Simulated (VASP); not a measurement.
# ScZn (Pm-3m) in VASP: single point with PBEsol

Aim: the single point of ScZn with PBEsol.

Everything below comes from runs of VASP 6.6.1. Logs are shortened: lines on timing, memory, paths and dates and some standing lists are left out, and cuts for length are marked.

**1. The cell of the first run**

Symmetry: Pm-3m, No. 221, cubic system. Conventional cell: a = 3.350 Å, b = 3.350 Å, c = 3.350 Å, α = 90.00°, β = 90.00°, γ = 90.00°. Sc (site symmetry m-3m) has 8 Zn at 2.90 Å and 6 Sc at 3.35 Å within 3.8 Å. Zn (site symmetry m-3m) has 8 Sc at 2.90 Å and 6 Zn at 3.35 Å within 3.8 Å.

**2. Single point, PBEsol**

INCAR

```
SYSTEM = ScZn
PREC     = Accurate       ! precision mode
ENCUT    = 500            ! plane-wave cutoff, eV
EDIFF    = 1E-6           ! SCF threshold, eV
ISMEAR   = 0              ! smearing method
SIGMA    = 0.05           ! smearing width, eV
LREAL    = .FALSE.        ! projectors in reciprocal space
LASPH    = .TRUE.         ! aspherical terms in the spheres
NELM     = 120            ! most SCF steps
ALGO     = Normal         ! electronic algorithm
ISIF     = 2              ! what is computed and relaxed
LWAVE    = .FALSE.        ! write WAVECAR
LCHARG   = .FALSE.        ! write CHGCAR
GGA      = PS             ! functional
NBANDS   = 18             ! bands
GGA_COMPAT= .FALSE.
```

KPOINTS

```
regular mesh
0
G
  6 6 6
  0 0 0
```

POSCAR

```
ScZn
1.0
    3.3500000000      0.0000000000      0.0000000000
    0.0000000000      3.3500000000      0.0000000000
    0.0000000000      0.0000000000      3.3500000000
Sc Zn
1 1
Direct
    0.0000000000      0.0000000000      0.0000000000
    0.5000000000      0.5000000000      0.5000000000
```

Potentials or basis: VASP PAW PBE potentials, release 64 (Sc_sv, Zn).

On the command line:

```
$ cat potpaw_PBE.64/Sc_sv/POTCAR potpaw_PBE.64/Zn/POTCAR > POTCAR
$ mpirun -np 1 vasp_std > vasp.out
```

OUTCAR:

```text
SYSTEM = ScZn
   PREC = Accurate
   ENCUT = 500
   EDIFF = 1E-6
   ISMEAR = 0
   LREAL = .FALSE.
   LASPH = .TRUE.
   NELM = 120
   ISIF = 2
   GGA = PS

 ion  position               nearest neighbor table
   1  0.000  0.000  0.000-   2 2.90   2 2.90   2 2.90   2 2.90   2 2.90   2 2.90   2 2.90   2 2.90

   2  0.500  0.500  0.500-   1 2.90   1 2.90   1 2.90   1 2.90   1 2.90   1 2.90   1 2.90   1 2.90

  LATTYP: Found a simple cubic cell.
 ALAT       =     3.3500000000

  Lattice vectors:

 A1 = (   3.3500000000,   0.0000000000,   0.0000000000)
 A2 = (   0.0000000000,   3.3500000000,   0.0000000000)
 A3 = (   0.0000000000,   0.0000000000,   3.3500000000)

Analysis of symmetry for initial positions (statically):
=====================================================================
 Subroutine PRICEL returns:
 Original cell was already a primitive cell.

 Routine SETGRP: Setting up the symmetry group for a
 simple cubic supercell.

 Subroutine GETGRP returns: Found 48 space group operations
 (whereof 48 operations were pure point group operations)
 out of a pool of 48 trial point group operations.

The static configuration has the point symmetry O_h .

Analysis of symmetry for dynamics (positions and initial velocities):
=====================================================================
 Subroutine PRICEL returns:
 Original cell was already a primitive cell.

 Routine SETGRP: Setting up the symmetry group for a
 simple cubic supercell.

 Subroutine GETGRP returns: Found 48 space group operations
 (whereof 48 operations were pure point group operations)
 out of a pool of 48 trial point group operations.

The dynamic configuration has the point symmetry O_h .

 Subroutine INISYM returns: Found 48 space group operations
 (whereof 48 operations are pure point group operations),
 and found     1 'primitive' translations

----------------------------------------------------------------------------------------

                                     Primitive cell

  volume of cell :      37.5954

  direct lattice vectors                    reciprocal lattice vectors
     3.350000000  0.000000000  0.000000000     0.298507463  0.000000000  0.000000000
     0.000000000  3.350000000  0.000000000     0.000000000  0.298507463  0.000000000
     0.000000000  0.000000000  3.350000000     0.000000000  0.000000000  0.298507463

  length of vectors
     3.350000000  3.350000000  3.350000000     0.298507463  0.298507463  0.298507463

  position of ions in fractional coordinates (direct lattice)
     0.000000000  0.000000000  0.000000000
     0.500000000  0.500000000  0.500000000

  ion indices of the primitive-cell ions
   primitive index   ion index
                 1           1
                 2           2

----------------------------------------------------------------------------------------

 KPOINTS: regular mesh

Automatic generation of k-mesh.
 Grid dimensions read from file:
 generate k-points for:    6    6    6

 Generating k-lattice:

  Cartesian coordinates                     Fractional coordinates (reciprocal lattice)
     0.049751244  0.000000000  0.000000000     0.166666667  0.000000000  0.000000000
     0.000000000  0.049751244  0.000000000     0.000000000  0.166666667  0.000000000
     0.000000000  0.000000000  0.049751244     0.000000000  0.000000000  0.166666667

  Length of vectors
     0.049751244  0.049751244  0.049751244

  Shift w.r.t. Gamma in fractional coordinates (k-lattice)
     0.000000000  0.000000000  0.000000000

 Subroutine IBZKPT returns following result:
 ===========================================

 Found     20 irreducible k-points:

 Following reciprocal coordinates:
            Coordinates               Weight
  0.000000  0.000000  0.000000      1.000000
  0.166667  0.000000  0.000000      6.000000
  0.333333  0.000000  0.000000      6.000000
  0.500000  0.000000  0.000000      3.000000
  0.166667  0.166667  0.000000     12.000000
  0.333333  0.166667  0.000000     24.000000
[... 12 lines left out ...]
  0.500000  0.500000  0.333333      6.000000
  0.500000  0.500000  0.500000      1.000000
   k-points           NKPTS =     20   k-points in BZ     NKDIM =     20   number of bands    NBANDS=     18
   number of dos      NEDOS =    301   number of ions     NIONS =      2
   total plane-waves  NPLWV =  13824
   dimension x,y,z NGX =    24 NGY =   24 NGZ =   24
   dimension x,y,z NGXF=    48 NGYF=   48 NGZF=   48
   ions per type =               1   1
   NGX,Y,Z   is equivalent  to a cutoff of  11.91, 11.91, 11.91 a.u.
   NGXF,Y,Z  is equivalent  to a cutoff of  23.82, 23.82, 23.82 a.u.
 SYSTEM =  ScZn
   PREC   = accura    normal or accurate (medium, high low for compatibility)
   ISTART =      0    job   : 0-new  1-cont  2-samecut
   ICHARG =      2    charge: 1-file 2-atom 10-const
   ISPIN  =      1    spin polarized calculation?
   LNONCOLLINEAR =      F non collinear calculations
   LSORBIT =      F    spin-orbit coupling
   LASPH  =      T    aspherical Exc in radial PAW
   ENCUT  =  500.0 eV  36.75 Ry    6.06 a.u.   6.11  6.11  6.11*2*pi/ulx,y,z
   NELM   =    120;   NELMIN=  2; NELMDL= -5     # of ELM steps
   EDIFF  = 0.1E-05   stopping-criterion for ELM
   LREAL  =      F    real-space projection
   EDIFFG = 0.1E-04   stopping-criterion for IOM
   NSW    =      0    number of steps for IOM
   IBRION =     -1    ionic relax: 0-MD 1-quasi-New 2-CG
   NFREE  =      0    steps in history (QN), initial steepest desc. (CG)
   ISIF   =      2    stress and relaxation
   ISYM   =      2    0-nonsym 1-usesym 2-fastsym
   POTIM  = 0.5000    time-step for ionic-motion
   TEBEG  =    0.0;   TEEND  =   0.0 temperature during run
   PSTRESS=    0.0 pullay stress
   NELECT =      23.0000    total number of electrons
   NUPDOWN=      -1.0000    fix difference up-down
   EMIN   =  10.00;   EMAX   =-10.00  energy-range for DOS
   EFERMI =   0.00;   METHOD = LEGACY
   ISMEAR =     0;   SIGMA  =   0.05  broadening in eV -4-tet -1-fermi 0-gaus
   EFERMI_NEDOS =   21; number of points for ismear=-14 and -15
   IALGO  =     38    algorithm
   IMIX   =      4    mixing-type and parameters
     AMIX     =   0.40;   BMIX     =  1.00
     AMIX_MAG =   1.60;   BMIX_MAG =  1.00
  volume/ion in A,a.u.               =      18.80       126.85
  Fermi-wavevector in a.u.,A,eV,Ry     =   1.389758  2.626263 26.278678  1.931428
  Thomas-Fermi vector in A             =   2.513758
   LORBIT       =      0    0 simple, 1 ext, 2 COOP (PROOUT), +10 PAW based schemes
   GGA     = PS    functional components
   LHFCALC =     F    Hartree Fock is set to
   AEXX    =    0.0000 exact exchange contribution
   IVDW    =     0    specifies the selected vdW correction
   LEPSILON=     F    determine dielectric tensor
   LRPA    =     F    only Hartree local field effects (RPA)
 non-spin polarized calculation
 Gauss-broadening in eV      SIGMA  =   0.05
  energy-cutoff  :      500.00
  volume of cell :       37.60
 maximum number of plane-waves:       976
   NGX = 13   NGY = 13   NGZ = 13

 number of electron      22.9999980 magnetization

 Free energy of the ion-electron system (eV)
  ---------------------------------------------------
  ext. energy  EPLUGINS =         0.00000000
  ---------------------------------------------------
  free energy    TOTEN  =        -8.95904657 eV

  energy without entropy =       -8.95423163  energy(sigma->0) =       -8.95663910

 E-fermi :   3.5313     XC(G=0): -10.9315

 val. band max:        3.5177818087   @ k =   0.1667   0.1667   0.0000
 cond. band min:       3.5508477644   @ k =   0.1667   0.1667   0.1667
 fundamental gap:      0.0330659557
 Fermi energy:         3.5312957900

 k-point     1 :       0.0000    0.0000    0.0000
  band No.  band energies     occupation
      1     -45.9561      2.00000
      2     -24.5906      2.00000
      3     -24.5906      2.00000
      4     -24.5906      2.00000
      5      -4.0922      2.00000
      6      -3.6048      2.00000
[... 10 lines left out ...]
     17       8.9205      0.00000
     18       8.9205      0.00000

 k-point     2 :       0.1667    0.0000    0.0000
  band No.  band energies     occupation
      1     -45.9522      2.00000
      2     -24.6362      2.00000
      3     -24.5868      2.00000
      4     -24.5868      2.00000
      5      -3.7109      2.00000
      6      -3.5829      2.00000
[... 10 lines left out ...]
     17       9.9375      0.00000
     18       9.9375      0.00000

 k-point     3 :       0.3333    0.0000    0.0000
  band No.  band energies     occupation
      1     -45.9445      2.00000
      2     -24.7263      2.00000
      3     -24.5793      2.00000
      4     -24.5793      2.00000
      5      -3.5388      2.00000
      6      -3.4900      2.00000
[... 10 lines left out ...]
     17      11.9222      0.00000
     18      11.9222      0.00000

 k-point     4 :       0.5000    0.0000    0.0000
  band No.  band energies     occupation
      1     -45.9406      2.00000
      2     -24.7708      2.00000
      3     -24.5755      2.00000
      4     -24.5755      2.00000
      5      -3.5167      2.00000
      6      -3.4405      2.00000
[... 291 lines left out ...]
      4     -24.6867      2.00000
      5      -3.5391      2.00000
      6      -3.4892      2.00000
[... 10 lines left out ...]
     17       7.6729      0.00000
     18      10.6365      0.00000

 k-point    19 :       0.5000    0.5000    0.3333
  band No.  band energies     occupation
      1     -45.9149      2.00000
      2     -24.7286      2.00000
      3     -24.7286      2.00000
      4     -24.6829      2.00000
      5      -3.5444      2.00000
      6      -3.4953      2.00000
[... 10 lines left out ...]
     17       7.5002      0.00000
     18       9.2056      0.00000

 k-point    20 :       0.5000    0.5000    0.5000
  band No.  band energies     occupation
      1     -45.9113      2.00000
      2     -24.7235      2.00000
      3     -24.7235      2.00000
      4     -24.7235      2.00000
      5      -3.5161      2.00000
      6      -3.5161      2.00000
[... 10 lines left out ...]
     17       8.4836      0.00000
     18       8.4836      0.00000

------------------------ aborting loop because EDIFF is reached ----------------------------------------

  FORCE on cell =-STRESS in cart. coord.  units (eV):
  Direction    XX          YY          ZZ          XY          YZ          ZX
  --------------------------------------------------------------------------------------
  -------------------------------------------------------------------------------------
  Total       -0.7491322     -0.7491322     -0.7491322     -0.0000000     -0.0000000      0.0000000
  in kB      -31.9252740    -31.9252740    -31.9252740     -0.0000000     -0.0000000      0.0000000
  external PRESSURE =     -31.9252740 kB  Pullay stress =       0.0000000 kB

 VOLUME and BASIS-vectors are now :
 -----------------------------------------------------------------------------
  energy-cutoff  :      500.00
  volume of cell :       37.60
      direct lattice vectors                 reciprocal lattice vectors
     3.350000000  0.000000000  0.000000000     0.298507463  0.000000000  0.000000000
     0.000000000  3.350000000  0.000000000     0.000000000  0.298507463  0.000000000
     0.000000000  0.000000000  3.350000000     0.000000000  0.000000000  0.298507463

 POSITION                                       TOTAL-FORCE (eV/Angst)
 -----------------------------------------------------------------------------------
      0.00000      0.00000      0.00000         0.000000      0.000000      0.000000
      1.67500      1.67500      1.67500         0.000000      0.000000      0.000000
 -----------------------------------------------------------------------------------
    total drift:                                0.000000      0.000000     -0.000000

  FREE ENERGIE OF THE ION-ELECTRON SYSTEM (eV)
  ---------------------------------------------------
  free  energy   TOTEN  =        -8.9590465748 eV

  energy  without entropy=       -8.9542316287  energy(sigma->0) =       -8.95663910
```

It took 21 s on 1 thread of Intel Xeon 8259CL, shared host; peak memory 0.14 GiB.

Results:

```
Free energy            : -8.9590 eV
Pressure               : -3.2 GPa
Band gap on the k mesh : zero (an odd number of electrons rules out a gap without spin polarisation)
```

Levels at points of the mesh, in eV from the Fermi level:
| k point | band 10 | band 11 | band 12 | band 13 | band 14 | band 15 |
| --- | --- | --- | --- | --- | --- | --- |
| (0.00, 0.00, 0.00) | -6.85 | 0.07 | 0.07 | 2.89 | 2.89 | 2.89 |
| (0.50, 0.00, 0.00) | -4.42 | -3.62 | 0.35 | 1.19 | 1.19 | 2.92 |
| (0.50, 0.50, 0.00) | -3.55 | -0.60 | -0.60 | 0.22 | 2.09 | 2.09 |
| (0.50, 0.50, 0.50) | -1.68 | -1.68 | -1.68 | 0.75 | 3.67 | 3.67 |

Caveat: the cell stands under tension; the PAW data sets were made with another functional, which shifts forces and pressure a little.

The gap in the log of VASP goes by the Fermi energy; the results here count the filled bands.